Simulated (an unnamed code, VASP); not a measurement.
# BN: VASP beside the unnamed code

Aim: how closely do two programs agree when they are given the same cell, functional and k mesh? The cell is taken from a series of runs on this material, whose earlier steps may have relaxed, scaled, displaced or heated it; both programs get it as it stands.

Program: the unnamed code. Level of theory: plane waves, with VASP 6.6.1 beside it; PBE0. Results are calculated unless marked as measured.

## 1. Set-up

Symmetry: P6_3/mmc, No. 194, hexagonal system. The conventional cell has a = 2.504 Å, b = 2.504 Å, c = 6.661 Å, α = 90.00°, β = 90.00°, γ = 120.00°. B has 3 N at 1.45 Å nearest. Nearest to N lie 3 B at 1.45 Å. Farther neighbours and most contacts between anions are not listed.

## 2. The unnamed code: G0W0 gap, PBE0

Unnamed-code runs on PAW files that the input asks for by source.

Quasiparticle shifts depend on high empty states and on the cores, so they are the hardest test of two PAW sets.

input.yaml reads:

```yaml
crystal:
  lattice:
    - [2.50399, 0.0, 0.0]
    - [-1.251995, 2.1685189508, 0.0]
    - [0.0, 0.0, 6.6612]
  atoms:
    - { symbol: B, position: [0.3333333333, 0.6666666667, 0.25] }
    - { symbol: B, position: [0.6666666667, 0.3333333333, 0.75] }
    - { symbol: "N", position: [0.3333333333, 0.6666666667, 0.75] }
    - { symbol: "N", position: [0.6666666667, 0.3333333333, 0.25] }
kpoints:
  mp_grid: { grid: [12, 12, 4] }
hamiltonian:
  xc: pbe0
  pseudopotentials: { kind: paw, source: dft }
scf:
  occupations: { method: fixed }
gw:
  n_empty_bands: 324
  ecut_chi: 250
  qp_bands: [v2, c2]
  qp_kpoints: band_edges
  screening: { model: contour_deformation }
```

Started as:

```
> dft run input.yaml --threads 3 --pin off --max-ram 92160MiB --backend cuda --events-out ev --progress --plain --runs-dir out --devices 1 --max-vram 13GiB
```

Numbers of over 12 decimals in the logs are rounded to 6 here.

The log of the run:

```text
GPUs: using 1 of 1 available (devices: 1).
Engine: dft, x86_64-unknown-linux-gnu
Pseudopotentials: kind: paw
Pseudopotential: B, paw, valence charge 3, recommended cutoff 710 eV (normal), B.paw
Pseudopotential: N, paw, valence charge 5, recommended cutoff 870 eV (normal), N.paw
Functional definition: PBE0
  parameter a = 0.25
  parameter kappa = 0.804
  parameter beta = 0.066725
  exchange = (1 - a)*pbe_x(kappa = kappa, mu = beta*pi^2/3) + a*exact_x
  correlation = pbe_c(beta = beta)
davidson cushion auto → on  (no smearing: the cushion is to keep the highest requested band from converging to the state above it; pin scf.eigensolver.cushion to override)
device memory: the entry about to start is reckoned to put 1.2 GiB on a device that reports 29.9 GiB free (of which the cap on the GPU budget leaves the run 13.0 GiB)
GPU FFT provider: cuFFT
GPU libraries: cuBLAS 13.8.2, cuFFT 12.4.0, cuSOLVER 12.3.4
Crystal: 4 atoms, lattice volume = 36.170 Å³
Basis set: ecut = 870 eV, 2061 PW (Γ)
Bands: 12, of which v1, the nominal top of the filled ones, is band 8 counted from 1 (7 counted from 0)
Symmetry: 24 space group operations
Space group: P63/mmc (ITA 194), of the structure as read, at distance tolerance 3.3e-5 Å
k-points: 57 of 576
Non-local potential: B, projectors of the file, l = 0: 3, l = 1: 2
Non-local potential: N, projectors of the file, l = 0: 2, l = 1: 2, l = 2: 1, l = 3: 1
PAW form: soft (Blöchl's): semilocal exchange-correlation on the pseudo side does not see the compensation charge
PAW frozen core: B, regenerated for the run's functional, and the local potential with it (the file was generated under x = pbe(κ = 0.804, μ = 0.219515), c = pbe(β = 0.066725))
PAW frozen core: N, regenerated for the run's functional, and the local potential with it (the file was generated under x = pbe(κ = 0.804, μ = 0.219515), c = pbe(β = 0.066725))
PAW one-centre angular grid: B, 110 points (default); XC on 64 Gauss nodes
PAW one-centre angular grid: N, 194 points (default); XC on 64 Gauss nodes
Initial density: superposition of atomic densities (chi_scale 0.1, normalization cell, long waves kept (reshape's long-wave potential 0.01 eV rms))
Initial wavefunctions: pseudopotential atomic-orbital guess
GPU buffer pool allocated for 45000 grid points (all kernels)
GPU transforms: local potential and band sums: pruned to the plane-wave sphere, on 25×25×72
Functional: x = pbe(κ = 0.804, μ = 0.219515), c = pbe(β = 0.066725), warm-up for x = 0.75 pbe(κ = 0.804, μ = 0.219515) + 0.25 exact, c = pbe(β = 0.066725)
SCF iter   1: F=—  HF=-1087.403877 eV  |F-HF|=—  |Δ(HF+E_count)|=         —  Δρ=1.53e-1  dr2=8.01e0  ethr=1.00e-1  ⟨swp⟩=4.2  Hψ=2645  notcnv=0
preconditioner: auto → none  [insulator: Δε(μ)=5.775 eV  Ē_g=17.043 eV  n_scr=4 (ndim 8)  ℏωp=24.7 eV  f_vac=0.000]
SCF iter   2: F=—  HF=-1085.010516 eV  |F-HF|=—  |Δ(HF+E_count)|=    2.39e0  Δρ=6.49e-2  dr2=8.22e-1  ethr=5.01e-2  ⟨swp⟩=3.1  Hψ=1853  notcnv=0  defer=3
SCF iter   3: F=—  HF=-1084.789282 eV  |F-HF|=—  |Δ(HF+E_count)|=   2.21e-1  Δρ=2.28e-2  dr2=1.06e-1  ethr=5.14e-3  ⟨swp⟩=3.2  Hψ=1757  notcnv=0  defer=2
SCF iter   4: F=—  HF=-1084.782992 eV  |F-HF|=—  |Δ(HF+E_count)|=   6.29e-3  Δρ=8.69e-3  dr2=1.70e-2  ethr=6.62e-4  ⟨swp⟩=2.8  Hψ=1657  notcnv=0  defer=6
iter 5 solved again at ethr=5.01e-6 eV; its pass at ethr=1.06e-4 eV (dr2=8.02e-4 eV) is discarded
SCF iter   5: F=-1084.781722 eV  HF=-1084.781954 eV  |F-HF|=2.32e-4  |Δ(HF+E_count)|=   1.04e-3  Δρ=1.81e-3  dr2=8.17e-4  ethr=5.01e-6  ⟨swp⟩=3.1  Hψ=3517  notcnv=0  defer=7
SCF 1 stopped early in 5 iterations: F = -1084.781722 eV  dr2 = 8.17e-4
  greatest PAW one-centre occupation: 0.397 electrons in one spin orbital (limit 2), on the N atom at site 3 (counted from 0), in its partial waves of l = 0
device memory: the entry about to start is reckoned to put 1.9 GiB (of the 2.1 GiB reckoned in all, the device holds 0.1 GiB already) on a device that reports 29.8 GiB free (of which the cap on the GPU budget leaves the run 12.9 GiB)
GPU FFT provider: cuFFT
GPU libraries: cuBLAS 13.8.2, cuFFT 12.4.0, cuSOLVER 12.3.4
Initial density: handed on by an earlier stage of this run
Initial wavefunctions: those handed on with the density
GPU buffer pool allocated for 45000 grid points (all kernels)
GPU transforms: local potential and band sums: pruned to the plane-wave sphere, on 25×25×72
Functional: x = 0.75 pbe(κ = 0.804, μ = 0.219515) + 0.25 exact, c = pbe(β = 0.066725)
[...]
Free energy (F): -1085.219023 eV
Frozen-core exchange: fock
Harris-Foulkes:  -1085.219023 eV  (|F-HF|=1.84e-8)
Internal energy: -1085.219023 eV  (E = F + TS)
E sigma→0 (E₀):  -1085.219023 eV
Fermi energy:    3.503848 eV
--- Per-component energies (eV) ---
  E_band       = -70.225213
  E_kinetic    = 445.430415
  E_local      = -746.165022  (includes V_loc(G=0)·N_el)
  E_nonlocal   = 86.972211
  E_hartree    = 225.707204
  E_xc         = -163.364121
  E_vxc        = -198.919321  (∫ρ·V_xc dr)
  E_exx        = -45.414638  (= α·E_x^exact, valence–valence)
  E_paw        = -390.440434  (= ΣΔE_a)
  E_vpaw       = -18.126449  (= ΣTr[D̂ρ^β])
  E_aug_tail   = 0.000003  (compensation charges beyond the density's cutoff)
  E_ewald      = -497.875223
  E_core_change = -0.069418  (= ΣΔE_core)
  E_smearing   = -0.000000  (= −TS)
  E_closure    = -0.000000  (closes the sum)
  Σ components = -1085.219023   (vs F -1085.219023, Δ=0.00e0)
--- Band table (eV; the first three rows and the last of 57) ---
  k-point 0: bands = ["-16.1282", "-15.8236", "-3.3139", "-1.0244", "1.9087", "1.9087", "1.9491", "1.9491", "10.6385", "16.2533"]
  k-point 1: bands = ["-16.0858", "-15.8707", "-3.0329", "-1.4342", "1.9146", "1.9146", "1.9431", "1.9431", "11.3874", "15.1996"]
  k-point 2: bands = ["-15.9806", "-15.9806", "-2.2943", "-2.2943", "1.9288", "1.9288", "1.9288", "1.9288", "13.1943", "13.1943"]
  k-point 56: bands = ["-12.0091", "-12.0091", "-5.1730", "-5.1730", "-4.4852", "-4.4852", "3.5038", "3.5038", "10.3138", "10.3138"]
  guard bands above this table: 2 of the run's 12 bands. The solve was not asked for them (output.publish_guard_bands: true or output.eigenvalues: true publishes all)
--- G₀W₀: contour deformation, 6 samples at zero and on the imaginary axis and 3 off it, 576 q-points, 324 empty bands' worth ---
  eigenvalues of the whole cell's RPA ε∞ on this k-mesh (on a slab, of 1 + 4πα/V) = 2.2372, 3.5418, 3.5418; static W/v taken at q = 0 is 0.325537
  bands read: the sum over 332 bands ends inside a degenerate multiplet in 3 slots, whose members it reads at an even weight; the widest, k=0: bands 332 to 333 (counted from 1) at 1/2 each
  gw.qp_kpoints: band_edges: 18 of 57 stored k-points solved, in 1 pass; an edge of the gap read off the rows below is read off those points alone
    valence top: of the k-points left out ik 42 came nearest to being solved in a further pass, in band 8 (counted from 1, as in the quasiparticle table): it holds the edge there only if its correction is more favourable than any solved in that band by at least 0.494 eV; those differ by 0.144 eV
    conduction bottom: of the k-points left out ik 35 came nearest to being solved in a further pass, in band 9 (counted from 1, as in the quasiparticle table): it holds the edge there only if its correction is more favourable than any solved in that band by at least 0.460 eV; those differ by 0.363 eV
    ik  band        ε_KS         Σx   Σc(E_QP)       V_xc       Z   E_QP_lin       E_QP  E_QP is
     0     7      1.9491   -23.6481     2.4886   -20.6029  0.8282     1.3905     1.3924  root
     0     8      1.9491   -23.6481     2.4886   -20.6029  0.8282     1.3905     1.3924  root
     0     9     10.6385    -4.7024    -3.7004    -8.1924  0.8689    10.4283    10.4280  root
     0    10     16.2533    -7.3524    -5.0082   -12.4001  0.8091    16.2929    16.2929  root
     2     7      1.9288   -23.6333     2.4933   -20.5816  0.8282     1.3684     1.3704  root
     2     8      1.9288   -23.6333     2.4933   -20.5816  0.8282     1.3684     1.3704  root
     2     9     13.1943    -5.9636    -4.1551   -10.0278  0.8495    13.1035    13.1034  root
     2    10     13.1943    -5.9636    -4.1551   -10.0278  0.8495    13.1035    13.1034  root
     3     7      1.6287   -23.5494     2.5456   -20.4425  0.8270     1.0654     1.0674  root
     3     8      1.6733   -23.5841     2.5361   -20.4904  0.8272     1.1137     1.1157  root
     3     9     10.8922    -4.6824    -3.7141    -8.1887  0.8684    10.6846    10.6844  root
     3    10     16.1775    -7.5281    -5.0312   -12.6153  0.8076    16.2336    16.2335  root
     5     7      1.6509   -23.5668     2.5410   -20.4664  0.8271     1.0894     1.0915  root
     5     8      1.6509   -23.5668     2.5410   -20.4664  0.8271     1.0894     1.0915  root
     5     9     13.3804    -5.9893    -4.1702   -10.0739  0.8485    13.2948    13.2947  root
     5    10     13.3804    -5.9893    -4.1702   -10.0739  0.8485    13.2948    13.2947  root
    18     7      1.9591   -19.3859     2.1849   -16.7155  0.8168     1.4718     1.4736  root
    18     8      3.0129   -20.6428     2.0877   -18.1304  0.8179     2.5871     2.5883  root
    18     9      9.8453    -5.5155    -4.0419    -9.6221  0.8554     9.9101     9.9101  root
    18    10     11.3515    -7.1959    -4.3582   -11.7311  0.8392    11.5287    11.5284  root
    19     7      2.1208   -19.5688     2.1668   -16.9251  0.8171     1.6422     1.6439  root
    19     8      2.8719   -20.4826     2.1007   -17.9483  0.8178     2.4369     2.4382  root
    19     9      9.9348    -5.6124    -4.0364    -9.7155  0.8549    10.0016    10.0015  root
    19    10     10.9883    -6.7794    -4.2405   -11.1619  0.8440    11.1304    11.1302  root
[...]
55     7      3.4661   -20.5651     1.9483   -18.1897  0.8207     3.0378     3.0390  root
    55     8      3.4661   -20.5651     1.9483   -18.1897  0.8207     3.0378     3.0390  root
    55     9     10.4303    -6.0734    -4.3293   -10.5441  0.8451    10.5719    10.5717  root
    55    10     10.4303    -6.0734    -4.3293   -10.5441  0.8451    10.5719    10.5717  root
    56     7      3.5038   -20.6774     1.9539   -18.2978  0.8205     3.0770     3.0782  root
    56     8      3.5038   -20.6774     1.9539   -18.2978  0.8205     3.0770     3.0782  root
    56     9     10.3138    -5.8921    -4.2983   -10.3219  0.8467    10.4453    10.4452  root
    56    10     10.3138    -5.8921    -4.2983   -10.3219  0.8467    10.4453    10.4452  root
```

Run time: 5.1 min. Hardware: 1 × NVIDIA H100 80GB HBM3 (shared by up to 6 runs) with 3 threads of AMD EPYC 7R13 (Zen 3), shared host; peak memory 7.2 GiB.

[end of part 1 of 2]

[Lines on the potential files, build, host, timing and source positions are cut from VASP's logs without a mark.]

[Logs are printed without paths, hosts, clocks, repeated set-up lines and the standing remarks that a program may print on its own settings, such as how far it seeks lower states.]

[Hosts, paths, dates, database ids (printed as entryN), source tags and the programs' standing remarks are cut or masked in the printed files.]

[VASP runs that did not converge can be left out without a line of their own.]
